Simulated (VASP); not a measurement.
# Ba2CoWO6: cell size against the level of theory

Which functional gives the lattice of Ba2CoWO6 as experiment finds it, and is a dearer one worth its cost? The levels: LDA, PBEsol, r2SCAN, r2SCAN + rVV10, optB86b-vdW and PBEsol + D3(BJ). The start is a cell from a database of measured crystal structures.

Main program and level: VASP 6.6.1; LDA, spin-polarised from a ferromagnetic start (one magnetic atom a cell); plane waves and PAW (Ba_sv, Co, W, O), in the first sound run; inputs show where later runs differ.

## 1. The starting structure

Before any relaxation, the start is as follows. The structure is cubic, space group Fm-3m (No. 225). The conventional cell has a = 8.108 Å, b = 8.108 Å, c = 8.108 Å, α = 90.00°, β = 90.00°, γ = 90.00°. Nearest to Ba lie 12 O at 2.87 Å. Co has 6 O at 2.13 Å nearest. Nearest to W lie 6 O at 1.93 Å. Nearest to O lie 1 W at 1.93 Å and 1 Co at 2.13 Å and 4 Ba at 2.87 Å. Farther neighbours and most contacts between anions are not listed.

Coordinates:

```cif
data_structure
_symmetry_space_group_name_H-M 'P 1'
_symmetry_Int_Tables_number 1
_cell_length_a 5.7332
_cell_length_b 5.7332
_cell_length_c 5.7332
_cell_angle_alpha 60.000
_cell_angle_beta 60.000
_cell_angle_gamma 60.000
_cell_volume 133.25
loop_
_atom_site_label
_atom_site_type_symbol
_atom_site_fract_x
_atom_site_fract_y
_atom_site_fract_z
_atom_site_occupancy
Ba1 Ba 0.25000 0.25000 0.25000 1
Ba2 Ba 0.75000 0.75000 0.75000 1
Co3 Co 0.00000 0.00000 0.00000 1
W4 W 0.50000 0.50000 0.50000 1
O5 O 0.73750 0.26250 0.26250 1
O6 O 0.26250 0.73750 0.26250 1
O7 O 0.26250 0.73750 0.73750 1
O8 O 0.73750 0.26250 0.73750 1
O9 O 0.26250 0.26250 0.73750 1
O10 O 0.73750 0.73750 0.26250 1
```

## 2. Relaxation with LDA

Properties are meant for the cell that this level of theory prefers, so cell and atoms are relaxed first (ISIF = 3) until forces and stress are small; EDIFFG sets the threshold. LDA, the lowest rung, knows the local density alone.

INCAR

```
SYSTEM = Ba2CoWO6
PREC = Accurate
ENCUT = 560
EDIFF = 1E-06
NELM = 100
ISMEAR = -1
SIGMA = 0.05
LREAL = .FALSE.
ALGO = Normal
GGA = CA
NBANDS = 52
ISPIN = 2
MAGMOM = 0 0 2 0 0 0 0 0 0 0
LASPH = .TRUE.
LMAXMIX = 4
LORBIT = 11
LWAVE = .FALSE.
LCHARG = .FALSE.
KPAR = 8
IBRION = 2
NSW = 60
ISIF = 3
EDIFFG = -0.01
```

POSCAR

```
Ba2CoWO6
1.0
    0.0000000000      4.0539950000      4.0539950000
    4.0539950000      0.0000000000      4.0539950000
    4.0539950000      4.0539950000      0.0000000000
Ba Co W O
2 1 1 6
Direct
    0.2500000000      0.2500000000      0.2500000000
    0.7500000000      0.7500000000      0.7500000000
    0.0000000000      0.0000000000      0.0000000000
    0.5000000000      0.5000000000      0.5000000000
    0.7375000000      0.2625000000      0.2625000000
    0.2625000000      0.7375000000      0.2625000000
    0.2625000000      0.7375000000      0.7375000000
    0.7375000000      0.2625000000      0.7375000000
    0.2625000000      0.2625000000      0.7375000000
    0.7375000000      0.7375000000      0.2625000000
```

KPOINTS

```
Automatic mesh
0
Gamma
5 5 5
0 0 0
```

Potentials, in the order of the species: Ba_sv, Co, W and O (PBE family, release 64).

Run with:

```bash
> mpirun -np 8 vasp_std
```

Log:

```text
[banner, memory and clock lines left out]
running    8 mpi-ranks, on    1 nodes
 distrk:  each k-point on    1 cores,    8 groups
 distr:  one band on    1 cores,    1 groups

 POSCAR found type information on POSCAR BaCoW O
 POSCAR found :  4 types and      10 ions
|                                                                             |
|           W    W    AA    RRRRR   N    N  II  N    N   GGGG   !!!           |
|           W    W   A  A   R    R  NN   N  II  NN   N  G    G  !!!           |
|           W    W  A    A  R    R  N N  N  II  N N  N  G       !!!           |
|           W WW W  AAAAAA  RRRRR   N  N N  II  N  N N  G  GGG   !            |
|           WW  WW  A    A  R   R   N   NN  II  N   NN  G    G                |
|           W    W  A    A  R    R  N    N  II  N    N   GGGG   !!!           |
|                                                                             |
|     For optimal performance we recommend to set                             |
|       NCORE = 2 up to number-of-cores-per-socket                            |
|     NCORE specifies how many cores store one orbital (NPAR=cpu/NCORE).      |
|     This setting can greatly improve the performance of VASP for DFT.       |
|     The default, NCORE=1 might be grossly inefficient on modern             |
|     multi-core architectures or massively parallel machines. Do your        |
|     Unfortunately you need to use the default for GW and RPA                |
|     calculations (for HF NCORE is supported but not extensively tested      |
|     yet).                                                                   |
|                                                                             |

|                                                                             |
|               ----> ADVICE to this user running VASP <----                  |
|                                                                             |
|     You enforced a specific xc type in the INCAR file but a different       |
|     [... a line on the potential file left out ...]
|     I HOPE YOU KNOW WHAT YOU ARE DOING!                                     |
|                                                                             |

 LDA part: xc-table for (Slater(with rela. corr.)+CA(PZ))
 , standard interpolation
 POSCAR, INCAR and KPOINTS ok, starting setup
 FFT: planning ... GRIDC
 FFT: planning ... GRID_SOFT
 FFT: planning ... GRID
 WAVECAR not read
 entering main loop
       N       E                     dE             d eps       ncg     rms          rms(c)
DAV:   1     0.650714401567E+03    0.65071E+03   -0.34799E+04  2080   0.143E+03
DAV:   2    -0.231338854494E+02   -0.67385E+03   -0.61956E+03  2316   0.370E+02
DAV:   3    -0.965390262497E+02   -0.73405E+02   -0.71140E+02  2456   0.136E+02
DAV:   4    -0.100165185492E+03   -0.36262E+01   -0.35968E+01  2968   0.271E+01
DAV:   5    -0.100276721159E+03   -0.11154E+00   -0.11133E+00  2872   0.440E+00    0.612E+01
DAV:   6    -0.942054553528E+02    0.60713E+01   -0.13011E+02  2848   0.637E+01    0.493E+01
DAV:   7    -0.928871954852E+02    0.13183E+01   -0.56460E+01  2652   0.109E+02    0.456E+01
DAV:   8    -0.867663189122E+02    0.61209E+01   -0.27099E+02  3096   0.351E+01    0.220E+01
DAV:   9    -0.857750746294E+02    0.99124E+00   -0.22186E+00  2572   0.828E+00    0.946E+00
DAV:  10    -0.847805531442E+02    0.99452E+00   -0.59590E-01  3112   0.101E+01    0.621E+00
DAV:  11    -0.846650726892E+02    0.11548E+00   -0.12781E-01  3024   0.229E+00    0.509E+00
DAV:  12    -0.845299405978E+02    0.13513E+00   -0.32139E-01  3100   0.509E+00    0.467E+00
DAV:  13    -0.847201581594E+02   -0.19022E+00   -0.12658E-01  2928   0.257E+00    0.635E+00
DAV:  14    -0.846322169528E+02    0.87941E-01   -0.18863E-02  2848   0.148E+00    0.605E+00
DAV:  15    -0.846495068601E+02   -0.17290E-01   -0.51850E-03  3084   0.727E-01    0.574E+00
DAV:  16    -0.848668633441E+02   -0.21736E+00   -0.23844E-01  2764   0.506E+00    0.212E+00
DAV:  17    -0.848326405881E+02    0.34223E-01   -0.98530E-02  2852   0.192E+00    0.159E+00
DAV:  18    -0.847432089072E+02    0.89432E-01   -0.28735E-01  2816   0.727E+00    0.632E+00
DAV:  19    -0.847146156990E+02    0.28593E-01   -0.52446E-01  2552   0.745E+00    0.571E+00
DAV:  20    -0.847791526170E+02   -0.64537E-01   -0.24414E-02  2804   0.144E+00    0.378E+00
DAV:  21    -0.848243795807E+02   -0.45227E-01   -0.23767E-02  2620   0.220E+00    0.826E-01
DAV:  22    -0.848268831124E+02   -0.25035E-02   -0.57735E-03  2836   0.350E-01    0.495E-01
DAV:  23    -0.848276763907E+02   -0.79328E-03   -0.47881E-04  3064   0.220E-01    0.179E-01
DAV:  24    -0.848277189596E+02   -0.42569E-04   -0.17633E-04  3080   0.148E-01    0.457E-02
DAV:  25    -0.848277133205E+02    0.56391E-05   -0.35365E-05  2440   0.299E-02    0.708E-02
DAV:  26    -0.848277259333E+02   -0.12613E-04   -0.35036E-06  1860   0.225E-02    0.343E-02
DAV:  27    -0.848277280915E+02   -0.21582E-05   -0.10118E-05  2436   0.395E-02    0.115E-02
DAV:  28    -0.848277281077E+02   -0.16191E-07   -0.14150E-06  1512   0.100E-02
   1 F= -.84827728E+02 E0= -.84803794E+02  d E =-.848277E+02  mag=    -3.0004
 curvature:   0.00 expect dE= 0.000E+00 dE for cont linesearch  0.000E+00
 trial: gam= 0.00000 g(F)=  0.152E+00 g(S)=  0.266E+00 ort = 0.000E+00 (trialstep = 0.100E+01)
 search vector abs. value=  0.418E+00
 bond charge predicted
       N       E                     dE             d eps       ncg     rms          rms(c)
DAV:   1    -0.868149557768E+02   -0.19872E+01   -0.83581E+01  2176   0.481E+01    0.110E+01
DAV:   2    -0.855524984194E+02    0.12625E+01   -0.10683E+01  2780   0.216E+01    0.852E+00
DAV:   3    -0.851656613407E+02    0.38684E+00   -0.27834E+00  2976   0.223E+01    0.516E+00
DAV:   4    -0.850241997901E+02    0.14146E+00   -0.87280E-01  3036   0.789E+00    0.196E+00
DAV:   5    -0.850154698884E+02    0.87299E-02   -0.55611E-02  2852   0.124E+00    0.971E-01
DAV:   6    -0.850141293086E+02    0.13406E-02   -0.10738E-02  3264   0.623E-01    0.463E-01
DAV:   7    -0.850140228721E+02    0.10644E-03   -0.36122E-03  3344   0.588E-01    0.231E-01
DAV:   8    -0.850141474633E+02   -0.12459E-03   -0.29653E-04  2816   0.104E-01    0.135E-01
DAV:   9    -0.850141627440E+02   -0.15281E-04   -0.49881E-05  2812   0.345E-02    0.607E-02
DAV:  10    -0.850141576768E+02    0.50672E-05   -0.30289E-05  2588   0.544E-02    0.244E-02
DAV:  11    -0.850141577847E+02   -0.10792E-06   -0.26191E-06  1772   0.937E-03
   2 F= -.85014158E+02 E0= -.84991892E+02  d E =-.186430E+00  mag=    -2.9983
[...]
3 F= -.85018242E+02 E0= -.84995827E+02  d E =-.190514E+00  mag=    -2.9991
[...]
4 F= -.84995345E+02 E0= -.84973077E+02  d E =0.228974E-01  mag=    -2.9972
 trial-energy change:    0.022897  1 .order    0.020047   -0.085245    0.125339
 step:   0.3763(harm=  0.3951)  dis= 0.01070  next Energy=   -85.034513 (dE=-0.163E-01)
 bond charge predicted
       N       E                     dE             d eps       ncg     rms          rms(c)
DAV:   1    -0.850273581760E+02   -0.32013E-01   -0.98183E+00  2096   0.143E+01    0.175E+00
DAV:   2    -0.850469723820E+02   -0.19614E-01   -0.39229E-01  2940   0.429E+00    0.317E+00
DAV:   3    -0.850378558921E+02    0.91165E-02   -0.25517E-02  2884   0.159E+00    0.225E+00
DAV:   4    -0.850369549529E+02    0.90094E-03   -0.44870E-03  3104   0.774E-01    0.138E+00
DAV:   5    -0.850345227909E+02    0.24322E-02   -0.12263E-02  2944   0.112E+00    0.153E-01
DAV:   6    -0.850345599211E+02   -0.37130E-04   -0.10180E-03  2860   0.159E-01    0.903E-02
DAV:   7    -0.850345266439E+02    0.33277E-04   -0.10635E-04  3028   0.903E-02    0.524E-02
DAV:   8    -0.850344963925E+02    0.30251E-04   -0.10201E-04  3112   0.764E-02    0.256E-02
DAV:   9    -0.850344977439E+02   -0.13514E-05   -0.20815E-05  2388   0.223E-02    0.576E-03
DAV:  10    -0.850344977018E+02    0.42065E-07   -0.38896E-07  1132   0.485E-03
   5 F= -.85034498E+02 E0= -.85012151E+02  d E =-.162554E-01  mag=    -2.9986
 curvature:  -0.24 expect dE=-0.209E-04 dE for cont linesearch -0.145E-06
 trial: gam=-0.00972 g(F)=  0.776E-05 g(S)=  0.796E-04 ort =-0.254E-03 (trialstep = 0.856E+00)
 search vector abs. value=  0.102E-03
 reached required accuracy - stopping structural energy minimisation
```

Elapsed: 2.6 min, on 8 MPI ranks of Intel Xeon 6975P-C (Granite Rapids), shared host; peak memory 3.2 GiB; 18 min of CPU time.

The logs omit lines about the potential files and the build; timing stands in the text.

From OUTCAR (step 2):

```text
ion  position               nearest neighbor table
   1  0.250  0.250  0.250-   5 2.87   6 2.87   9 2.87   7 2.87   8 2.87   9 2.87   6 2.87   7 2.87
                            10 2.87   5 2.87   8 2.87  10 2.87   3 3.51   3 3.51   4 3.51   3 3.51
   2  0.750  0.750  0.750-   6 2.87   7 2.87   9 2.87   5 2.87   8 2.87   9 2.87   5 2.87   6 2.87
                            10 2.87   7 2.87   8 2.87  10 2.87   4 3.51   4 3.51   4 3.51   3 3.51
   3  0.000  0.000  0.000-   5 2.13   6 2.13   7 2.13   8 2.13   9 2.13  10 2.13   2 3.51   2 3.51
                             2 3.51   1 3.51   1 3.51   1 3.51   2 3.51   1 3.51
   4  0.500  0.500  0.500-   5 1.93   6 1.93   7 1.93   8 1.93   9 1.93  10 1.93   1 3.51   1 3.51
                             1 3.51   2 3.51   2 3.51   2 3.51   2 3.51   1 3.51
   5  0.737  0.263  0.263-   4 1.93   3 2.13   1 2.87   1 2.87   2 2.87   2 2.87
   6  0.263  0.737  0.263-   4 1.93   3 2.13   1 2.87   1 2.87   2 2.87   2 2.87
   7  0.263  0.737  0.737-   4 1.93   3 2.13   2 2.87   1 2.87   1 2.87   2 2.87
   8  0.737  0.263  0.737-   4 1.93   3 2.13   2 2.87   1 2.87   1 2.87   2 2.87
   9  0.263  0.263  0.737-   4 1.93   3 2.13   1 2.87   1 2.87   2 2.87   2 2.87
  10  0.737  0.737  0.263-   4 1.93   3 2.13   2 2.87   1 2.87   1 2.87   2 2.87

  LATTYP: Found a face centered cubic cell.
 ALAT       =     8.1079900000

 Subroutine GETGRP returns: Found 48 space group operations
 (whereof 48 operations were pure point group operations)

The static configuration has the point symmetry O_h .

 Found     10 irreducible k-points:

   k-points           NKPTS =     10   k-points in BZ     NKDIM =     10   number of bands    NBANDS=     52

   dimension x,y,z NGX =    48 NGY =   48 NGZ =   48
   dimension x,y,z NGXF=    96 NGYF=   96 NGZF=   96

   ENCUT  =  560.0 eV  41.16 Ry    6.42 a.u.  11.06 11.06 11.06*2*pi/ulx,y,z

   NELECT =      71.0000    total number of electrons

 k-points in reciprocal lattice and weights: Automatic mesh
   0.00000000  0.00000000  0.00000000       0.008
   0.20000000  0.00000000  0.00000000       0.064
   0.40000000  0.00000000  0.00000000       0.064
   0.20000000  0.20000000  0.00000000       0.048
   0.40000000  0.20000000  0.00000000       0.192
  -0.40000000  0.20000000  0.00000000       0.192
  -0.20000000  0.20000000  0.00000000       0.096
   0.40000000  0.40000000  0.00000000       0.048
  -0.40000000  0.40000000  0.00000000       0.096
  -0.40000000  0.40000000  0.20000000       0.192

 average (electrostatic) potential at core
       1 -33.2175       2 -33.2175       3 -83.4459       4 -42.3842       5 -70.1059
       6 -70.1059       7 -70.1059       8 -70.1059       9 -70.1059      10 -70.1059

 E-fermi :   4.8755

 spin component 1
 k-point     1 :       0.0000    0.0000    0.0000
  band No.  band energies     occupation
    ...
     31       3.0337      1.00000
     32       3.0337      1.00000
     33       3.9706      1.00000
     34       3.9706      1.00000
     35       3.9706      1.00000
     36       5.7816      0.00000
     37       5.7816      0.00000
     38       6.8526      0.00000
     39       6.8526      0.00000
     40       6.8526      0.00000
    ...

 k-point     2 :       0.2000    0.0000    0.0000
  band No.  band energies     occupation
    ...
     31       2.8073      1.00000
     32       2.9177      1.00000
     33       4.2606      1.00000
     34       4.3292      0.99998
     35       4.3292      0.99998
     36       6.1187      0.00000
     37       6.1187      0.00000
     38       6.7436      0.00000
     39       6.7621      0.00000
     40       6.7621      0.00000
    ...

 k-point     3 :       0.4000    0.0000    0.0000
  band No.  band energies     occupation
    ...
     31       2.4270      1.00000
     32       2.6479      1.00000
     33       4.7136      0.96227
     34       4.7671      0.89725
     35       4.7672      0.89722
     36       6.5056      0.00000
     37       6.5348      0.00000
     38       6.5348      0.00000
     39       6.6566      0.00000
     40       6.6566      0.00000
    ...

 k-point     4 :       0.2000    0.2000    0.0000
  band No.  band energies     occupation
    ...
     31       2.6954      1.00000
     32       3.0011      1.00000
     33       3.9936      1.00000
     34       4.5735      0.99762
     35       4.5735      0.99762
     36       5.7851      0.00000
     37       6.3524      0.00000
     38       6.7193      0.00000
     39       6.8145      0.00000
     40       6.8145      0.00000
    ...

 k-point     5 :       0.4000    0.2000    0.0000
  band No.  band energies     occupation
    ...
     30       2.3023      1.00000
     31       2.3762      1.00000
     32       2.8403      1.00000
     33       4.3472      0.99997
     34       4.8713      0.52086
     35       4.8831      0.46185
     36       6.1119      0.00000
     37       6.5279      0.00000
     38       6.5694      0.00000
     39       6.7631      0.00000
    ...

 k-point     6 :      -0.4000    0.2000    0.0000
  band No.  band energies     occupation
    ...
     30       2.2953      1.00000
     31       2.3118      1.00000
     32       2.5954      1.00000
     33       4.7779      0.87555
     34       4.8532      0.60957
     35       4.9070      0.34730
     36       6.3472      0.00000
     37       6.4227      0.00000
     38       6.6301      0.00000
     39       6.6722      0.00000
    ...

  Total        0.0741779      0.0741779      0.0741779     -0.0000000      0.0000000      0.0000000
  in kB        0.9393424      0.9393424      0.9393424     -0.0000000      0.0000000      0.0000000
  external PRESSURE =       0.9393424 kB  Pullay stress =       0.0000000 kB

  energy-cutoff  :      560.00
  volume of cell :      126.52
      direct lattice vectors                 reciprocal lattice vectors
    -0.000000000  3.984529052  3.984529052    -0.125485344  0.125485344  0.125485344
     3.984529052 -0.000000000  3.984529052     0.125485344 -0.125485344  0.125485344
     3.984529052  3.984529052  0.000000000     0.125485344  0.125485344 -0.125485344

 POSITION                                       TOTAL-FORCE (eV/Angst)
 -----------------------------------------------------------------------------------
      1.99226      1.99226      1.99226        -0.000000      0.000000      0.000000
      5.97679      5.97679      5.97679        -0.000000     -0.000000      0.000000
      0.00000      0.00000      0.00000        -0.000000     -0.000000      0.000000
      3.98453      3.98453      3.98453        -0.000000     -0.000000      0.000000
      2.05096      3.98453      3.98453         0.005177     -0.000000      0.000000
      3.98453      2.05096      3.98453        -0.000000      0.005177      0.000000
      5.91810      3.98453      3.98453        -0.005177     -0.000000      0.000000
      3.98453      5.91810      3.98453        -0.000000     -0.005177      0.000000
      3.98453      3.98453      2.05096        -0.000000     -0.000000      0.005177
      3.98453      3.98453      5.91810        -0.000000     -0.000000     -0.005177
 -----------------------------------------------------------------------------------
    total drift:                               -0.000000     -0.000000     -0.000000

  FREE ENERGIE OF THE ION-ELECTRON SYSTEM (eV)
  ---------------------------------------------------
  free  energy   TOTEN  =       -85.0344977018 eV

  energy  without entropy=      -84.9898038312  energy(sigma->0) =      -85.01215077

 reached required accuracy - stopping structural energy minimisation

 total charge
# of ion       s       p       d       tot
------------------------------------------
    1        2.000   5.618   0.340   7.958
    2        2.000   5.618   0.340   7.958
    3        0.317   0.436   7.133   7.887
    4        0.696   1.099   4.233   6.027
    5        1.547   3.455   0.000   5.002
    6        1.547   3.455   0.000   5.002
    7        1.547   3.455   0.000   5.002
    8        1.547   3.455   0.000   5.002
    9        1.547   3.455   0.000   5.002
   10        1.547   3.455   0.000   5.002
--------------------------------------------------
tot         14.294  33.503  12.046  59.843

 magnetization (x)
# of ion       s       p       d       tot
------------------------------------------
    1        0.000   0.000   0.005   0.005
    2        0.000   0.000   0.005   0.005
    3       -0.007  -0.009  -2.534  -2.550
    4       -0.013  -0.027   0.051   0.011
    5       -0.008  -0.066   0.000  -0.074
    6       -0.008  -0.066   0.000  -0.074
    7       -0.008  -0.066   0.000  -0.074
    8       -0.008  -0.066   0.000  -0.074
    9       -0.008  -0.066   0.000  -0.074
   10       -0.008  -0.066   0.000  -0.074
--------------------------------------------------
tot         -0.066  -0.432  -2.473  -2.971

[... 6 further parts left out ...]
```

CONTCAR:

```
Ba2CoWO6
   1.00000000000000
    -0.0000000000000000    3.9845290515658278    3.9845290515658278
     3.9845290515658278   -0.0000000000000000    3.9845290515658278
     3.9845290515658278    3.9845290515658278    0.0000000000000000
  Ba              Co              W               O
     2     1     1     6
Direct
     0.2500000000000000    0.2500000000000000    0.2500000000000000
     0.7500000000000000    0.7500000000000000    0.7500000000000000
     0.0000000000000000    0.0000000000000000    0.0000000000000000
     0.5000000000000000    0.5000000000000000    0.5000000000000000
     0.7426343663504519    0.2573656336495481    0.2573656336495481
     0.2573656336495481    0.7426343663504519    0.2573656336495481
     0.2573656336495481    0.7426343663504519    0.7426343663504519
     0.7426343663504519    0.2573656336495481    0.7426343663504519
     0.2573656336495481    0.2573656336495481    0.7426343663504519
     0.7426343663504519    0.7426343663504519    0.2573656336495481
```

The cell holds one magnetic atom, so no antiferromagnetic order fits into it. Experiment finds antiferromagnetic order in this phase (below 14 K, arxiv:2408.08680), so this ferromagnetic run describes another state. The k-mesh is coarse for a metal. Harder data sets than Ba_sv exist (the GW ones), and pressures, volumes and forces can shift noticeably with them. The PAW data sets were made with PBE, though LDA sets exist; this is a small mismatch. Oxides and halides of Co are often magnetic insulators, and a metal at this level, without U or exact exchange, may be an artefact. The data set W keeps the semicore shell frozen, which is cheaper and a little less accurate. The run keeps the 48 symmetry operations of its start, so it cannot find a distortion of lower symmetry.

(Part 1 of 4 ends here.)

[Lines on the potential files, build, host, timing and source positions are cut from VASP's logs without a mark.]

[Logs are printed without paths, hosts, clocks, repeated set-up lines and the standing remarks that a program may print on its own settings, such as how far it seeks lower states.]

[Hosts, paths, dates, database ids (printed as entryN), source tags and the programs' standing remarks are cut or masked in the printed files.]

[A measured line is paired with the nearest computed mode of its activity, which favours agreement.]

[In band tables of VASP the shares of atoms and orbitals are scaled to a sum of 1 inside the atoms' spheres.]
